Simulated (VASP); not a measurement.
# CaC2 (R-3m) in VASP: a series of runs, part 2 of 2

VASP 6.6.1.

**4. Single point, PBEsol**

This run uses another cell than the first one, of 16.18 Å³/atom.

Contents of INCAR:

```
SYSTEM = CaC2
  PREC = Accurate
  ENCUT = 910
  EDIFF = 1E-6
  ISMEAR = 0
  SIGMA = 0.02
  LREAL = .False.
  LASPH = .True.
  NELM = 120
  ALGO = Normal
  ISIF = 2
  LWAVE = .False.
  LCHARG = .False.
  GGA = PS
  NBANDS = 16
  GGA_COMPAT = .False.
```

Contents of KPOINTS:

```
Automatic mesh
0
Gamma
  9 9 9
  0 0 0
```

Contents of POSCAR:

```
CaC2
1.0
    1.9014170270      1.0977836324      3.8767240388
   -1.9014170270      1.0977836324      3.8767240388
    0.0000000000     -2.1955672648      3.8767240388
Ca C
1 2
Direct
    0.0000000000      0.0000000000      0.0000000000
    0.5538194130      0.5538194130      0.5538194130
    0.4461805870      0.4461805870      0.4461805870
```

Potentials or basis: VASP PAW PBE potentials, release 64 (Ca_sv, C_h).

Run with:

```
$ cat potpaw_PBE.64/Ca_sv/POTCAR potpaw_PBE.64/C_h/POTCAR > POTCAR
$ mpirun -np 1 vasp_std > vasp.out
```

OUTCAR:

```text
SYSTEM = CaC2
   PREC = Accurate
   ENCUT = 910
   EDIFF = 1E-6
   ISMEAR = 0
   LREAL = .False.
   LASPH = .True.
   NELM = 120
   ISIF = 2
   GGA = PS

 ion  position               nearest neighbor table
   1  0.000  0.000  0.000-
   2  0.554  0.554  0.554-   3 1.25
   3  0.446  0.446  0.446-   2 1.25

  LATTYP: Found a trigonal (rhomboedric) cell.
 ALAT       =     4.4552783176
 COS(alpha) =     0.6357202125

  Lattice vectors:

 A1 = (   1.9014170270,   1.0977836324,   3.8767240388)
 A2 = (  -1.9014170270,   1.0977836324,   3.8767240388)
 A3 = (   0.0000000000,  -2.1955672648,   3.8767240388)

Analysis of symmetry for initial positions (statically):
=====================================================================
 Subroutine PRICEL returns:
 Original cell was already a primitive cell.

 Routine SETGRP: Setting up the symmetry group for a
 trigonal (rhombohedral) supercell.

 Subroutine GETGRP returns: Found 12 space group operations
 (whereof 12 operations were pure point group operations)
 out of a pool of 12 trial point group operations.

The static configuration has the point symmetry D_3d.

Analysis of symmetry for dynamics (positions and initial velocities):
=====================================================================
 Subroutine PRICEL returns:
 Original cell was already a primitive cell.

 Routine SETGRP: Setting up the symmetry group for a
 trigonal (rhombohedral) supercell.

 Subroutine GETGRP returns: Found 12 space group operations
 (whereof 12 operations were pure point group operations)
 out of a pool of 12 trial point group operations.

The dynamic configuration has the point symmetry D_3d.

 Subroutine INISYM returns: Found 12 space group operations
 (whereof 12 operations are pure point group operations),
 and found     1 'primitive' translations

----------------------------------------------------------------------------------------

                                     Primitive cell

  volume of cell :      48.5524

  direct lattice vectors                    reciprocal lattice vectors
     1.901417027  1.097783632  3.876724039     0.262961777  0.151821053  0.085983250
    -1.901417027  1.097783632  3.876724039    -0.262961777  0.151821053  0.085983250
     0.000000000 -2.195567265  3.876724039     0.000000000 -0.303642105  0.085983250

  length of vectors
     4.455278318  4.455278318  4.455278318     0.315581443  0.315581443  0.315581443

  position of ions in fractional coordinates (direct lattice)
     0.000000000  0.000000000  0.000000000
     0.553819413  0.553819413  0.553819413
     0.446180587  0.446180587  0.446180587

  ion indices of the primitive-cell ions
   primitive index   ion index
                 1           1
                 2           2
                 3           3

----------------------------------------------------------------------------------------

 KPOINTS: Automatic mesh

Automatic generation of k-mesh.
 Grid dimensions read from file:
 generate k-points for:    9    9    9

 Generating k-lattice:

  Cartesian coordinates                     Fractional coordinates (reciprocal lattice)
     0.029217975  0.016869006  0.009553694     0.111111111 -0.000000000 -0.000000000
    -0.029217975  0.016869006  0.009553694    -0.000000000  0.111111111 -0.000000000
     0.000000000 -0.033738012  0.009553694    -0.000000000 -0.000000000  0.111111111

  Length of vectors
     0.035064605  0.035064605  0.035064605

  Shift w.r.t. Gamma in fractional coordinates (k-lattice)
     0.000000000  0.000000000  0.000000000

 Subroutine IBZKPT returns following result:
 ===========================================

 Found     85 irreducible k-points:

 Following reciprocal coordinates:
            Coordinates               Weight
  0.000000  0.000000  0.000000      1.000000
  0.111111 -0.000000  0.000000      6.000000
  0.222222  0.000000 -0.000000      6.000000
  0.333333  0.000000 -0.000000      6.000000
  0.444444  0.000000 -0.000000      6.000000
  0.111111  0.111111  0.000000      6.000000
[... 16 lines left out ...]
 -0.333333  0.333333  0.000000      6.000000
  0.444444  0.444444 -0.000000      6.000000
 [... further k-points ...]
   k-points           NKPTS =     85   k-points in BZ     NKDIM =     85   number of bands    NBANDS=     16
   number of dos      NEDOS =    301   number of ions     NIONS =      3
   total plane-waves  NPLWV = 110592
   dimension x,y,z NGX =    48 NGY =   48 NGZ =   48
   dimension x,y,z NGXF=    96 NGYF=   96 NGZF=   96
   ions per type =               1   2
   NGX,Y,Z   is equivalent  to a cutoff of  17.91, 17.91, 17.91 a.u.
   NGXF,Y,Z  is equivalent  to a cutoff of  35.82, 35.82, 35.82 a.u.
 SYSTEM =  CaC2
   PREC   = accura    normal or accurate (medium, high low for compatibility)
   ISTART =      0    job   : 0-new  1-cont  2-samecut
   ICHARG =      2    charge: 1-file 2-atom 10-const
   ISPIN  =      1    spin polarized calculation?
   LNONCOLLINEAR =      F non collinear calculations
   LSORBIT =      F    spin-orbit coupling
   LASPH  =      T    aspherical Exc in radial PAW
   ENCUT  =  910.0 eV  66.88 Ry    8.18 a.u.  10.96 10.96 10.96*2*pi/ulx,y,z
   NELM   =    120;   NELMIN=  2; NELMDL= -5     # of ELM steps
   EDIFF  = 0.1E-05   stopping-criterion for ELM
   LREAL  =      F    real-space projection
   EDIFFG = 0.1E-04   stopping-criterion for IOM
   NSW    =      0    number of steps for IOM
   IBRION =     -1    ionic relax: 0-MD 1-quasi-New 2-CG
   NFREE  =      0    steps in history (QN), initial steepest desc. (CG)
   ISIF   =      2    stress and relaxation
   ISYM   =      2    0-nonsym 1-usesym 2-fastsym
   POTIM  = 0.5000    time-step for ionic-motion
   TEBEG  =    0.0;   TEEND  =   0.0 temperature during run
   PSTRESS=    0.0 pullay stress
   NELECT =      18.0000    total number of electrons
   NUPDOWN=      -1.0000    fix difference up-down
   EMIN   =  10.00;   EMAX   =-10.00  energy-range for DOS
   EFERMI =   0.00;   METHOD = LEGACY
   ISMEAR =     0;   SIGMA  =   0.02  broadening in eV -4-tet -1-fermi 0-gaus
   EFERMI_NEDOS =   21; number of points for ismear=-14 and -15
   IALGO  =     38    algorithm
   IMIX   =      4    mixing-type and parameters
     AMIX     =   0.40;   BMIX     =  1.00
     AMIX_MAG =   1.60;   BMIX_MAG =  1.00
  volume/ion in A,a.u.               =      16.18       109.22
  Fermi-wavevector in a.u.,A,eV,Ry     =   1.176058  2.222428 18.818402  1.383113
  Thomas-Fermi vector in A             =   2.312429
   LORBIT       =      0    0 simple, 1 ext, 2 COOP (PROOUT), +10 PAW based schemes
   GGA     = PS    functional components
   LHFCALC =     F    Hartree Fock is set to
   AEXX    =    0.0000 exact exchange contribution
   IVDW    =     0    specifies the selected vdW correction
   LEPSILON=     F    determine dielectric tensor
   LRPA    =     F    only Hartree local field effects (RPA)
 non-spin polarized calculation
 Gauss-broadening in eV      SIGMA  =   0.02
  energy-cutoff  :      910.00
  volume of cell :       48.55
 maximum number of plane-waves:      3046
 NGX is ok and might be reduce to    48
   NGX = 21   NGY = 21   NGZ = 21

 number of electron      18.0000000 magnetization

 Free energy of the ion-electron system (eV)
  ---------------------------------------------------
  ext. energy  EPLUGINS =         0.00000000
  ---------------------------------------------------
  free energy    TOTEN  =       -21.07229360 eV

  energy without entropy =      -21.07229360  energy(sigma->0) =      -21.07229360

 E-fermi :   1.7454     XC(G=0):  -9.5054

 val. band max:        1.5664652914   @ k =   0.4444   0.4444   0.4444
 cond. band min:       4.1658840947   @ k =   0.4444   0.4444  -0.0000
 fundamental gap:      2.5994188033
 Fermi energy:         1.7454119154

 k-point     1 :       0.0000    0.0000    0.0000
  band No.  band energies     occupation
      1     -37.1149      2.00000
      2     -18.2891      2.00000
      3     -18.1316      2.00000
      4     -18.1316      2.00000
      5     -11.0911      2.00000
      6      -1.3672      2.00000
[... 8 lines left out ...]
     15      10.5735      0.00000
     16      11.8061      0.00000
[... 419 lines left out ...]
 k-point    24 :       0.4444    0.4444   -0.0000
  band No.  band energies     occupation
      1     -37.0969      2.00000
      2     -18.3269      2.00000
      3     -18.2889      2.00000
      4     -18.1803      2.00000
      5     -10.7614      2.00000
      6      -2.2089      2.00000
[... 8 lines left out ...]
     15      10.4384      0.00000
     16      11.1086      0.00000

 [... further k-points ...]

------------------------ aborting loop because EDIFF is reached ----------------------------------------

  FORCE on cell =-STRESS in cart. coord.  units (eV):
  Direction    XX          YY          ZZ          XY          YZ          ZX
  --------------------------------------------------------------------------------------
  -------------------------------------------------------------------------------------
  Total        0.3649309      0.3649309      0.3849520      0.0000000      0.0000000     -0.0000000
  in kB       12.0423410     12.0423410     12.7030177      0.0000000      0.0000000     -0.0000000
  external PRESSURE =      12.2625666 kB  Pullay stress =       0.0000000 kB

 VOLUME and BASIS-vectors are now :
 -----------------------------------------------------------------------------
  energy-cutoff  :      910.00
  volume of cell :       48.55
      direct lattice vectors                 reciprocal lattice vectors
     1.901417027  1.097783632  3.876724039     0.262961777  0.151821053  0.085983250
    -1.901417027  1.097783632  3.876724039    -0.262961777  0.151821053  0.085983250
     0.000000000 -2.195567265  3.876724039     0.000000000 -0.303642105  0.085983250

 POSITION                                       TOTAL-FORCE (eV/Angst)
 -----------------------------------------------------------------------------------
      0.00000      0.00000      0.00000         0.000000      0.000000     -0.000000
      0.00000      0.00000      6.44102         0.000000     -0.000000      0.024310
      0.00000      0.00000      5.18916         0.000000     -0.000000     -0.024310
 -----------------------------------------------------------------------------------
    total drift:                               -0.000000      0.000000     -0.000000

  FREE ENERGIE OF THE ION-ELECTRON SYSTEM (eV)
  ---------------------------------------------------
  free  energy   TOTEN  =       -21.0722935987 eV

  energy  without entropy=      -21.0722935987  energy(sigma->0) =      -21.07229360
```

OSZICAR:

```text
N       E                     dE             d eps       ncg     rms          rms(c)
DAV:   1     0.157197577758E+03    0.15720E+03   -0.12058E+04  2720   0.164E+03
DAV:   2    -0.120434208243E+02   -0.16924E+03   -0.16155E+03  3328   0.327E+02
DAV:   3    -0.231255894677E+02   -0.11082E+02   -0.11009E+02  3496   0.794E+01
DAV:   4    -0.236002640179E+02   -0.47467E+00   -0.47439E+00  4616   0.141E+01
DAV:   5    -0.236028027917E+02   -0.25388E-02   -0.25386E-02  3584   0.105E+00    0.852E+00
DAV:   6    -0.212620505423E+02    0.23408E+01   -0.43331E+00  3160   0.113E+01    0.369E+00
DAV:   7    -0.210778995362E+02    0.18415E+00   -0.13913E+00  3856   0.634E+00    0.131E+00
DAV:   8    -0.210809670030E+02   -0.30675E-02   -0.22345E-01  3528   0.318E+00    0.479E-01
DAV:   9    -0.210734723416E+02    0.74947E-02   -0.78212E-02  3600   0.169E+00    0.233E-01
DAV:  10    -0.210724557065E+02    0.10166E-02   -0.76034E-03  3472   0.574E-01    0.126E-01
DAV:  11    -0.210724233027E+02    0.32404E-04   -0.36480E-04  3784   0.126E-01    0.788E-02
DAV:  12    -0.210722893903E+02    0.13391E-03   -0.70347E-04  3512   0.171E-01    0.867E-03
DAV:  13    -0.210722945588E+02   -0.51685E-05   -0.54198E-05  3016   0.569E-02    0.117E-02
DAV:  14    -0.210722935987E+02    0.96014E-06   -0.24737E-06  3352   0.993E-03
   1 F= -.21072294E+02 E0= -.21072294E+02  d E =-.528966E-39
```

stdout:

```text
POSCAR found type information on POSCAR CaC
 POSCAR found :  2 types and       3 ions
 scaLAPACK will be used
 -----------------------------------------------------------------------------
|                                                                             |
|                                                                             |
|     You enforced a specific xc type in the INCAR file but a different       |
|     I HOPE YOU KNOW WHAT YOU ARE DOING!                                     |
|                                                                             |
 -----------------------------------------------------------------------------

 LDA part: xc-table for (Slater+PW92), standard interpolation
 POSCAR, INCAR and KPOINTS ok, starting setup
 FFT: planning ... GRIDC
 FFT: planning ... GRID_SOFT
 FFT: planning ... GRID
 WAVECAR not read
 entering main loop
```

It took 3.4 min on 1 thread of Intel Xeon 6975P-C (Granite Rapids), shared host; peak memory 0.38 GiB.

Results:

| Item | Value |
| --- | --- |
| Free energy | -21.0723 eV |
| Pressure | 1.2 GPa |
| Largest force | 0.024 eV/Å |
| Band gap on the k mesh | 2.60 eV (least direct gap 3.82 eV) |

Forces on the atoms (eV/Å):
```
Ca   0.000  0.000  0.000
C    0.000  0.000  0.024
C    0.000  0.000 -0.024
```

Caveat: the cutoff is under 1.25 times the usual one of these potentials, so pressure, stress and relaxed cells hold a basis-set (Pulay) error; the PAW data sets were made with another functional, which shifts forces and pressure a little; an odd mesh through Γ misses points on the zone boundary, where band edges can lie.

**5. Single point, PBEsol**

This run uses another cell than the first one, of 12.80 Å³/atom.

Contents of INCAR:

```
SYSTEM = CaC2
ALGO     = Normal         ! electronic algorithm
EDIFF    = 1E-6           ! SCF threshold, eV
ENCUT    = 910            ! plane-wave cutoff, eV
GGA      = PS             ! functional
GGA_COMPAT= .False.      
ISIF     = 2              ! what is computed and relaxed
ISMEAR   = 0              ! smearing method
LASPH    = .True.         ! aspherical terms in the spheres
LCHARG   = .False.        ! write CHGCAR
LREAL    = .False.        ! projectors in reciprocal space
LWAVE    = .False.        ! write WAVECAR
NBANDS   = 16             ! bands
NELM     = 120            ! most SCF steps
PREC     = Accurate       ! precision mode
SIGMA    = 0.02           ! smearing width, eV
```

Contents of KPOINTS:

```
k-points
0
Gamma
  9 9 9
  0 0 0
```

Contents of POSCAR:

```
CaC2
1.0
    1.7649964540      1.0190211778      3.5590603640
   -1.7649964540      1.0190211778      3.5590603640
    0.0000000000     -2.0380423557      3.5590603640
Ca C
1 2
Direct
    0.0000000000      0.0000000000      0.0000000000
    0.5578053262      0.5578053262      0.5578053262
    0.4421946738      0.4421946738      0.4421946738
```

Run with:

```
$ cat potpaw_PBE.64/Ca_sv/POTCAR potpaw_PBE.64/C_h/POTCAR > POTCAR
$ mpirun -np 1 vasp_std > vasp.out
```

Run time: 99 s. Hardware: 1 thread of Intel Xeon Platinum 8488C (Sapphire Rapids), shared host; peak memory 0.31 GiB.

The run converged. Its results:

```yaml
Free_energy: -20.3577 eV
Pressure: 25.5 GPa
Largest_force: 0.015 eV/Å
Band_gap_on_the_k_mesh: 2.03 eV (least direct gap 3.43 eV)
```

Forces on the atoms (eV/Å):
```
Ca   0.000  0.000  0.000
C    0.000  0.000  0.015
C    0.000  0.000 -0.015
```

Levels at points of the mesh, in eV from the valence-band top:
```
           k point  band 5  band 6  band 7  band 8  band 9  band 10  band 11  band 12  band 13  band 14
(0.00, 0.00, 0.00)  -13.74   -3.84   -2.82   -1.30   -1.30     2.13     2.13     4.23     5.68     5.68
```

Caveat: the cutoff is under 1.25 times the usual one of these potentials, so pressure, stress and relaxed cells hold a basis-set (Pulay) error; the cell stands under pressure; the PAW data sets were made with another functional, which shifts forces and pressure a little; an odd mesh through Γ misses points on the zone boundary, where band edges can lie.

**6. The runs side by side**

```csv
task,potentials or basis,cell,cutoff (eV),smearing,gap on the mesh (eV),pressure (GPa),largest force (eV/Å)
single point,"VASP PAW PBE potentials, release 64 (Ca_sv, C)","a = 4.477 Å, angles 50.6°, 3 atoms, atomic positions A",520,gaussian 0.01 eV,2.62,0.4,0.13
relaxation of cell and atoms,"VASP PAW PBE potentials, release 64 (Ca_sv, C)","relaxed from a = 4.477 Å, angles 50.6°, 3 atoms, atomic positions A",600,gaussian 0.01 eV,2.62,0.0,-
single point,"VASP PAW PBE potentials, release 64 (Ca_sv, C_h)","a = 4.455 Å, angles 50.5°, 3 atoms, atomic positions A",910,gaussian 0.02 eV,2.60,1.2,0.02
single point,"VASP PAW PBE potentials, release 64 (Ca_sv, C_h)","a = 4.101 Å, angles 51.0°, 3 atoms, atomic positions B",910,gaussian 0.02 eV,2.03,25.5,0.02
```

Alike in all rows: level PBEsol; no spin polarisation; k mesh 9 × 9 × 9.

Caveats: the PAW data sets were made with another functional, which shifts forces and pressure a little; an odd mesh through Γ misses points on the zone boundary, where band edges can lie; the cutoff is under 1.25 times the usual one of these potentials, so pressure, stress and relaxed cells hold a basis-set (Pulay) error (at least some runs); the cell stands under pressure (at least some runs).

Absolute energies hang on the potentials; compare differences alone.
